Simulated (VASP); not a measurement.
# Li2Ti3O7 (P2_1/m) in VASP: electric field gradients with r2SCAN

Aim: the electric field gradients of Li2Ti3O7 with r2SCAN.

All numbers are computed with VASP 6.6.1; they aren't measurements. Logs are shortened: lines on timing, memory, paths and dates and some standing lists are left out, and cuts for length are marked.

**1. The cell of the first run**

The structure is monoclinic, space group P2_1/m (No. 11). Conventional cell: a = 7.846 Å, b = 3.795 Å, c = 9.330 Å, α = 90.00°, β = 99.26°, γ = 90.00°. Li (site symmetry m) has 3 O at 1.85 to 2.17 Å within 2.5 Å. Li (site symmetry m) has 7 O at 2.02 to 2.68 Å within 2.7 Å. Ti (site symmetry m) has 6 O at 1.82 to 2.24 Å within 2.4 Å. Within 2.4 Å of Ti (site symmetry m) lie 6 O at 1.80 to 2.20 Å. Within 2.4 Å of Ti (site symmetry m) lie 6 O at 1.71 to 2.34 Å. O (site symmetry m) has 4 Ti at 1.97 to 2.20 Å and 5 O at 2.64 to 2.66 Å within 2.7 Å. Within 2.7 Å of O (site symmetry m) lie 4 Ti at 1.95 to 2.34 Å and 4 O at 2.64 to 2.66 Å and 1 Li at 2.66 Å. Within 2.4 Å of O (site symmetry m) lie 2 Ti at 1.80 to 2.04 Å and 2 Li at 2.17 Å.

**2. Electric field gradients, r2SCAN**

POSCAR reads:

```
Li2Ti3O7
1.0
    7.8463320000      0.0000000000      0.0000000000
    0.0000000000      3.7949580000      0.0000000000
   -1.5010480000      0.0000000000      9.2089100000
Li Ti O
4 6 14
Direct
    0.3017870000      0.7500000000      0.4148450000
    0.5093140000      0.7500000000      0.8566620000
    0.4906860000      0.2500000000      0.1433380000
    0.6982130000      0.2500000000      0.5851550000
    0.1573750000      0.2500000000      0.9757850000
    0.0436950000      0.2500000000      0.2780830000
    0.2746790000      0.2500000000      0.6689620000
    0.7253210000      0.7500000000      0.3310380000
    0.9563050000      0.7500000000      0.7219170000
    0.8426250000      0.7500000000      0.0242150000
    0.0905480000      0.7500000000      0.9482140000
    0.9923730000      0.7500000000      0.2498060000
    0.1809630000      0.2500000000      0.4524060000
    0.2084340000      0.7500000000      0.6740240000
    0.3564030000      0.2500000000      0.8991030000
    0.2398200000      0.2500000000      0.1705690000
    0.4890260000      0.2500000000      0.6527610000
    0.5109740000      0.7500000000      0.3472390000
    0.7601800000      0.7500000000      0.8294310000
    0.6435970000      0.7500000000      0.1008970000
    0.7915660000      0.2500000000      0.3259760000
    0.8190370000      0.7500000000      0.5475940000
    0.0076270000      0.2500000000      0.7501940000
    0.9094520000      0.2500000000      0.0517860000
```

INCAR.step1 reads:

```
SYSTEM = Li2Ti3O7
ALGO = Normal
EDIFF = 1E-4
ENCUT = 520
GGA = PE
ISMEAR = -1
LASPH = .True.
LCHARG = .False.
LREAL = Auto
LWAVE = .True.
NBANDS = 102
NELM = 100
PREC = Accurate
SIGMA = 0.02
```

INCAR.step2 reads:

```
SYSTEM = Li2Ti3O7
ALGO = Normal
EDIFF = 1E-8
ENCUT = 520
ISIF = 2
ISMEAR = -1
ISTART = 1
LASPH = .True.
LCHARG = .False.
LEFG = .True.
LMIXTAU = .True.
LREAL = Auto
LWAVE = .False.
METAGGA = R2SCAN
NBANDS = 102
NELM = 100
PREC = Accurate
SIGMA = 0.02
```

KPOINTS reads:

```
k-points
0
Gamma
  3 6 3
  0 0 0
```

Potentials or basis: VASP PAW PBE potentials, release 64 (Li_sv, Ti_sv, O).

The run is started by

```console
$ cat potpaw_PBE.64/Li_sv/POTCAR potpaw_PBE.64/Ti_sv/POTCAR potpaw_PBE.64/O/POTCAR > POTCAR
$ cp INCAR.step1 INCAR
$ mpirun -np 1 vasp_std > vasp.out
$ cp INCAR.step2 INCAR
$ mpirun -np 1 vasp_std > vasp.out
```

OUTCAR:

```text
SYSTEM = Li2Ti3O7
   EDIFF = 1E-8
   ENCUT = 520
   ISIF = 2
   ISMEAR = -1
   ISTART = 1
   LASPH = .True.
   LREAL = Auto
   METAGGA = R2SCAN
   NELM = 100
   PREC = Accurate

 ion  position               nearest neighbor table
   1  0.302  0.750  0.415-  18 1.85  13 2.17  13 2.17
   2  0.509  0.750  0.857-  19 2.02
   3  0.491  0.250  0.143-  16 2.02
   4  0.698  0.250  0.585-  17 1.85  22 2.17  22 2.17
   5  0.157  0.250  0.976-  15 1.82  16 1.83  11 1.97  11 1.97  24 2.18  23 2.24
   6  0.044  0.250  0.278-  13 1.80  12 1.95  12 1.95  16 1.97  21 2.10  24 2.20
   7  0.275  0.250  0.669-  17 1.71  14 1.97  14 1.97  13 2.04  15 2.14  23 2.34
   8  0.725  0.750  0.331-  18 1.71  21 1.97  21 1.97  22 2.04  20 2.14  12 2.34
   9  0.956  0.750  0.722-  22 1.80  23 1.95  23 1.95  19 1.97  14 2.10  11 2.20
  10  0.843  0.750  0.024-  20 1.82  19 1.83  24 1.97  24 1.97  11 2.18  12 2.24
  11  0.091  0.750  0.948-   5 1.97   5 1.97  10 2.18   9 2.20
  12  0.992  0.750  0.250-   6 1.95   6 1.95  10 2.24   8 2.34
  13  0.181  0.250  0.452-   6 1.80   7 2.04   1 2.17   1 2.17
  14  0.208  0.750  0.674-   7 1.97   7 1.97   9 2.10
  15  0.356  0.250  0.899-   5 1.82   7 2.14
  16  0.240  0.250  0.171-   5 1.83   6 1.97   3 2.02
  17  0.489  0.250  0.653-   7 1.71   4 1.85
  18  0.511  0.750  0.347-   8 1.71   1 1.85
  19  0.760  0.750  0.829-  10 1.83   9 1.97   2 2.02
  20  0.644  0.750  0.101-  10 1.82   8 2.14
  21  0.792  0.250  0.326-   8 1.97   8 1.97   6 2.10
  22  0.819  0.750  0.548-   9 1.80   8 2.04   4 2.17   4 2.17
  23  0.008  0.250  0.750-   9 1.95   9 1.95   5 2.24   7 2.34
  24  0.909  0.250  0.052-  10 1.97  10 1.97   5 2.18   6 2.20

  LATTYP: Found a simple monoclinic cell.
 ALAT       =     7.8463320000
 B/A-ratio  =     0.4836601357
 C/A-ratio  =     1.1891471203
 COS(beta)  =    -0.1608763896

  Lattice vectors:

 A1 = (   7.8463320000,   0.0000000000,   0.0000000000)
 A2 = (   0.0000000000,   3.7949580000,   0.0000000000)
 A3 = (  -1.5010480000,   0.0000000000,   9.2089100000)

Analysis of symmetry for initial positions (statically):
=====================================================================
 Subroutine PRICEL returns:
 Original cell was already a primitive cell.

 Routine SETGRP: Setting up the symmetry group for a
 simple monoclinic supercell.

 Subroutine GETGRP returns: Found  4 space group operations
 (whereof  2 operations were pure point group operations)
 out of a pool of  4 trial point group operations.

The static configuration has the point symmetry S_2 .
 The point group associated with its full space group is C_2h.

Analysis of symmetry for dynamics (positions and initial velocities):
=====================================================================
 Subroutine PRICEL returns:
 Original cell was already a primitive cell.

 Routine SETGRP: Setting up the symmetry group for a
 simple monoclinic supercell.

 Subroutine GETGRP returns: Found  4 space group operations
 (whereof  2 operations were pure point group operations)
 out of a pool of  4 trial point group operations.

The dynamic configuration has the point symmetry S_2 .
 The point group associated with its full space group is C_2h.

 Subroutine INISYM returns: Found  4 space group operations
 (whereof  2 operations are pure point group operations),
 and found     1 'primitive' translations

----------------------------------------------------------------------------------------

                                     Primitive cell

  volume of cell :     274.2091

  direct lattice vectors                    reciprocal lattice vectors
     7.846332000  0.000000000  0.000000000     0.127448087  0.000000000  0.020773978
     0.000000000  3.794958000  0.000000000     0.000000000  0.263507528  0.000000000
    -1.501048000  0.000000000  9.208910000     0.000000000  0.000000000  0.108590485

  length of vectors
     7.846332000  3.794958000  9.330443102     0.129130062  0.263507528  0.108590485

  position of ions in fractional coordinates (direct lattice)
     0.301787000  0.750000000  0.414845000
     0.509314000  0.750000000  0.856662000
     0.490686000  0.250000000  0.143338000
     0.698213000  0.250000000  0.585155000
     0.157375000  0.250000000  0.975785000
     0.043695000  0.250000000  0.278083000
[... 16 lines left out ...]
     0.007627000  0.250000000  0.750194000
[... 85 lines left out ...]
 SYSTEM =  Li2Ti3O7
   PREC   = accura    normal or accurate (medium, high low for compatibility)
   ISTART =      1    job   : 0-new  1-cont  2-samecut
   ICHARG =      0    charge: 1-file 2-atom 10-const
   ISPIN  =      1    spin polarized calculation?
   LNONCOLLINEAR =      F non collinear calculations
   LSORBIT =      F    spin-orbit coupling
   LASPH  =      T    aspherical Exc in radial PAW
   ENCUT  =  520.0 eV  38.22 Ry    6.18 a.u.  14.59  7.06 17.35*2*pi/ulx,y,z
   NELM   =    100;   NELMIN=  2; NELMDL=  0     # of ELM steps
   EDIFF  = 0.1E-07   stopping-criterion for ELM
   LREAL  =      T    real-space projection
   EDIFFG = 0.1E-06   stopping-criterion for IOM
   NSW    =      0    number of steps for IOM
   IBRION =     -1    ionic relax: 0-MD 1-quasi-New 2-CG
   NFREE  =      0    steps in history (QN), initial steepest desc. (CG)
   ISIF   =      2    stress and relaxation
   ISYM   =      2    0-nonsym 1-usesym 2-fastsym
   POTIM  = 0.5000    time-step for ionic-motion
   TEBEG  =    0.0;   TEEND  =   0.0 temperature during run
   PSTRESS=    0.0 pullay stress
   NELECT =     168.0000    total number of electrons
   NUPDOWN=      -1.0000    fix difference up-down
   EMIN   =  10.00;   EMAX   =-10.00  energy-range for DOS
   EFERMI =   0.00;   METHOD = LEGACY
   ISMEAR =    -1;   SIGMA  =   0.02  broadening in eV -4-tet -1-fermi 0-gaus
   EFERMI_NEDOS =   21; number of points for ismear=-14 and -15
   IALGO  =     38    algorithm
   IMIX   =      4    mixing-type and parameters
     AMIX     =   0.40;   BMIX     =  1.00
     AMIX_MAG =   1.60;   BMIX_MAG =  1.00
  volume/ion in A,a.u.               =      11.43        77.10
  Fermi-wavevector in a.u.,A,eV,Ry     =   1.390435  2.627541 26.304265  1.933309
  Thomas-Fermi vector in A             =   2.514370
   LORBIT       =      0    0 simple, 1 ext, 2 COOP (PROOUT), +10 PAW based schemes
   METAGGA = R2SCAN    functional components
   LHFCALC =     F    Hartree Fock is set to
   AEXX    =    0.0000 exact exchange contribution
   IVDW    =     0    specifies the selected vdW correction
   LEPSILON=     F    determine dielectric tensor
   LRPA    =     F    only Hartree local field effects (RPA)
 non-spin polarized calculation
  energy-cutoff  :      520.00
  volume of cell :      274.21
 maximum number of plane-waves:      7422
 NGX is ok and might be reduce to    60
   NGX = 29   NGY = 15   NGZ = 35

 number of electron     167.9999999 magnetization

 Free energy of the ion-electron system (eV)
  ---------------------------------------------------
  ext. energy  EPLUGINS =         0.00000000
  ---------------------------------------------------
  free energy    TOTEN  =      -243.79651894 eV

  energy without entropy =     -243.79651894  energy(sigma->0) =     -243.79651894

 E-fermi :   2.3890     XC(G=0): -10.7671

 val. band max:        1.9443092734   @ k =   0.3333   0.3333   0.3333
 cond. band min:       5.2314486672   @ k =   0.0000   0.0000   0.0000
 fundamental gap:      3.2871393938
 Fermi energy:         2.3890008067

 k-point     1 :       0.0000    0.0000    0.0000
  band No.  band energies     occupation
      1     -56.4635      2.00000
      2     -56.4629      2.00000
      3     -56.1712      2.00000
      4     -56.1568      2.00000
      5     -55.8206      2.00000
      6     -55.8206      2.00000
[... 1969 lines left out ...]
     95       6.8199      0.00000
     96       6.8199      0.00000
 [bands above 96 left out]

------------------------ aborting loop because EDIFF is reached ----------------------------------------

  FORCE on cell =-STRESS in cart. coord.  units (eV):
  Direction    XX          YY          ZZ          XY          YZ          ZX
  --------------------------------------------------------------------------------------
  -------------------------------------------------------------------------------------
  Total      -10.7203633     -7.6751887     -7.7279356      0.0000000      0.0000000      0.8021777
  in kB      -62.6380461    -44.8453852    -45.1535807      0.0000000      0.0000000      4.6870468
  external PRESSURE =     -50.8790040 kB  Pullay stress =       0.0000000 kB

 VOLUME and BASIS-vectors are now :
 -----------------------------------------------------------------------------
  energy-cutoff  :      520.00
  volume of cell :      274.21
      direct lattice vectors                 reciprocal lattice vectors
     7.846332000  0.000000000  0.000000000     0.127448087  0.000000000  0.020773978
     0.000000000  3.794958000  0.000000000     0.000000000  0.263507528  0.000000000
    -1.501048000  0.000000000  9.208910000     0.000000000  0.000000000  0.108590485

 POSITION                                       TOTAL-FORCE (eV/Angst)
 -----------------------------------------------------------------------------------
      1.74522      2.84622      3.82027         0.059736      0.000000      0.121616
      2.71036      2.84622      7.88892        -0.073171      0.000000      0.001888
      3.63493      0.94874      1.31999         0.073171      0.000000     -0.001888
      4.60007      0.94874      5.38864        -0.059736     -0.000000     -0.121616
     -0.22988      0.94874      8.98592         0.164827      0.000000      0.060073
     -0.07457      0.94874      2.56084         0.060336     -0.000000      0.041157
[... 16 lines left out ...]
     -1.06623      0.94874      6.90847         0.103378     -0.000000      0.005391
      7.05813      0.94874      0.47689         0.110936      0.000000     -0.001706
 -----------------------------------------------------------------------------------
    total drift:                                0.000000      0.000000      0.000000

  FREE ENERGIE OF THE ION-ELECTRON SYSTEM (eV)
  ---------------------------------------------------
  free  energy   TOTEN  =      -243.7965189368 eV

  energy  without entropy=     -243.7965189368  energy(sigma->0) =     -243.79651894

 Electric field gradients (V/A^2)
---------------------------------------------------------------------
 ion       V_xx      V_yy      V_zz      V_xy      V_xz      V_yz
---------------------------------------------------------------------
   1      -0.688    -0.370     1.058     0.000     1.027    -0.000
   2      -0.171    -0.151     0.322    -0.000     0.916     0.000
   3      -0.171    -0.151     0.322     0.000     0.916     0.000
   4      -0.688    -0.370     1.058    -0.000     1.027    -0.000
   5      -2.367     6.820    -4.454     0.000    24.826    -0.000
   6       8.124   -10.192     2.068     0.000   -21.350     0.000
[... 16 lines left out ...]
  23      -9.891    14.267    -4.376    -0.000     2.818    -0.000
  24     -14.731    23.442    -8.711    -0.000     1.460     0.000
---------------------------------------------------------------------

 Electric field gradients after diagonalization (V/A^2)
 (convention: |V_zz| > |V_xx| > |V_yy|)
----------------------------------------------------------------------
 ion       V_xx      V_yy      V_zz     asymmetry (V_yy - V_xx)/ V_zz
----------------------------------------------------------------------
   1      -1.162    -0.370     1.533       0.517
   2      -0.873    -0.151     1.024       0.705
   3      -0.873    -0.151     1.024       0.705
   4      -1.162    -0.370     1.533       0.517
   5      21.438     6.820   -28.258       0.517
   6     -16.467   -10.192    26.660       0.235
[... 16 lines left out ...]
  23     -11.076    -3.191    14.267       0.553
  24     -15.067    -8.376    23.442       0.285
----------------------------------------------------------------------

           NMR quadrupolar parameters

 Cq : quadrupolar parameter    Cq=e*Q*V_zz/h
 eta: asymmetry parameters     (V_yy - V_xx)/ V_zz
 Q  : nuclear electric quadrupole moment in mb (millibarn)
----------------------------------------------------------------------
 ion       Cq(MHz)       eta       Q (mb)
----------------------------------------------------------------------
   1       0.004       0.517       1.000
   2       0.002       0.705       1.000
   3       0.002       0.705       1.000
   4       0.004       0.517       1.000
   5      -0.068       0.517       1.000
   6       0.064       0.235       1.000
[... 16 lines left out ...]
  23       0.034       0.553       1.000
  24       0.057       0.285       1.000
----------------------------------------------------------------------
```

It took 41 min on 1 thread of Intel Xeon 6975P-C (Granite Rapids), shared host; peak memory 0.58 GiB.

Results:

* Free energy: -243.7965 eV
* Largest force: 0.670 eV/Å
* Band gap on the k mesh: 3.29 eV (least direct gap 3.29 eV)
* Largest electric field gradient by atom: Li +1.5, +1.0 (each value once); Ti -28.3, +26.7, +49.3 (each value once); O +23.4, +14.3, -16.5, -16.7, -26.5, -18.8, -26.4 (each value once) V/Å²

Forces in eV/Å, atoms in the order of the input:
```
Li   0.060  0.000  0.122
Li  -0.073  0.000  0.002
Li   0.073  0.000 -0.002
Li  -0.060  0.000 -0.122
Ti   0.165  0.000  0.060
Ti   0.060  0.000  0.041
Ti   0.565  0.000 -0.141
Ti  -0.565  0.000  0.141
Ti  -0.060  0.000 -0.041
Ti  -0.165  0.000 -0.060
O   -0.111  0.000  0.002
O   -0.103  0.000 -0.005
O   -0.159  0.000 -0.153
O   -0.137  0.000  0.002
O   -0.477  0.000 -0.124
O   -0.326  0.000 -0.237
O   -0.666  0.000 -0.078
O    0.666  0.000  0.078
O    0.326  0.000  0.237
O    0.477  0.000  0.124
O    0.137  0.000 -0.002
O    0.159  0.000  0.153
O    0.103  0.000  0.005
O    0.111  0.000 -0.002
```

Electric field gradients, principal values (V/Å²):
```csv
atom,least,middle,greatest (by size)
1 Li,-0.370,-1.162,1.533
2 Li,-0.151,-0.873,1.024
3 Li,-0.151,-0.873,1.024
4 Li,-0.370,-1.162,1.533
5 Ti,6.820,21.438,-28.258
6 Ti,-10.192,-16.467,26.660
7 Ti,-17.859,-31.443,49.302
8 Ti,-17.859,-31.443,49.302
9 Ti,-10.192,-16.467,26.660
10 Ti,6.820,21.438,-28.258
11 O,-8.376,-15.067,23.442
12 O,-3.191,-11.076,14.267
13 O,5.023,11.431,-16.454
14 O,5.147,11.530,-16.677
15 O,2.626,23.870,-26.496
16 O,3.252,15.540,-18.792
17 O,7.199,19.162,-26.362
18 O,7.199,19.162,-26.362
19 O,3.252,15.540,-18.792
20 O,2.626,23.870,-26.496
21 O,5.147,11.530,-16.677
22 O,5.023,11.431,-16.454
23 O,-3.191,-11.076,14.267
24 O,-8.376,-15.067,23.442
```

Caveat: the cutoff is under 1.25 times the usual one of these potentials, so pressure, stress and relaxed cells hold a basis-set (Pulay) error; without QUAD_EFG the Cq values of the log hold for a quadrupole moment of 1 mb, not for the nuclei; the PAW data sets were made with another functional, which shifts forces and pressure a little. A k mesh can miss the band edges.
